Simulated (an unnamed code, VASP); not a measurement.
## TlS in VASP and in the unnamed code

The input INCAR:

```
SYSTEM = TlS
PREC = Accurate ; ENCUT = 500
EDIFF = 1E-6 ; ISMEAR = -1
SIGMA = 0.05 ; LREAL = .FALSE.
LASPH = .TRUE. ; NELM = 120
ALGO = Normal ; ISIF = 2
LWAVE = .FALSE. ; LCHARG = .FALSE.
GGA = PS ; NBANDS = 16
GGA_COMPAT = .FALSE.
```

KPOINTS

```
Automatic mesh
0
G
  7 7 7
  0 0 0
```

Contents of POSCAR:

```
TlS
1.0
    3.4456393875      0.0000000000      0.0000000000
    0.0000000000      3.4456393875      0.0000000000
    0.0000000000      0.0000000000      3.4456393875
Tl S
1 1
Direct
    0.5000000000      0.5000000000      0.5000000000
    0.0000000000      0.0000000000      0.0000000000
```

Input for the unnamed code:

```yaml
crystal:
  lattice:
    - [3.445639387549989, 0.0, 0.0]
    - [0.0, 3.445639387549989, 0.0]
    - [0.0, 0.0, 3.445639387549989]
  atoms:
    - { symbol: Tl, position: [0.5, 0.5, 0.5] }
    - { symbol: S, position: [0.0, 0.0, 0.0] }
basis:
  ecutwfc: 500.0
kpoints:
  mp_grid:
    grid: [7, 7, 7]
hamiltonian:
  xc: pbesol
  pseudopotentials:
    kind: paw
scf:
  convergence:
    dr2_threshold: 1.0e-08
  occupations:
    method: fermi_dirac
    width: 0.05
output:
  stress: true
```

Alike in both runs: task single point; functional PBEsol; k mesh 7 × 7 × 7; occupations fermi-dirac, width 0.05 eV; no spin polarisation.

|  | VASP | unnamed code |
| --- | --- | --- |
| version | VASP 6.6.1 | unnamed code |
| potentials or method | VASP PAW PBE potentials, release 64 (Tl_d, S), cutoff 500 eV | plane waves, PAW |
| valence electrons in the cell | 19 | 19 |

|  | VASP | unnamed code | unnamed code less VASP |
| --- | --- | --- | --- |
| pressure (GPa) | 3.8 | 3.8 | -0.01 |

VASP's potentials were made for PBE, not for PBEsol. The unnamed code's warnings: stress scf threshold loose.

Spin-orbit coupling is off throughout.
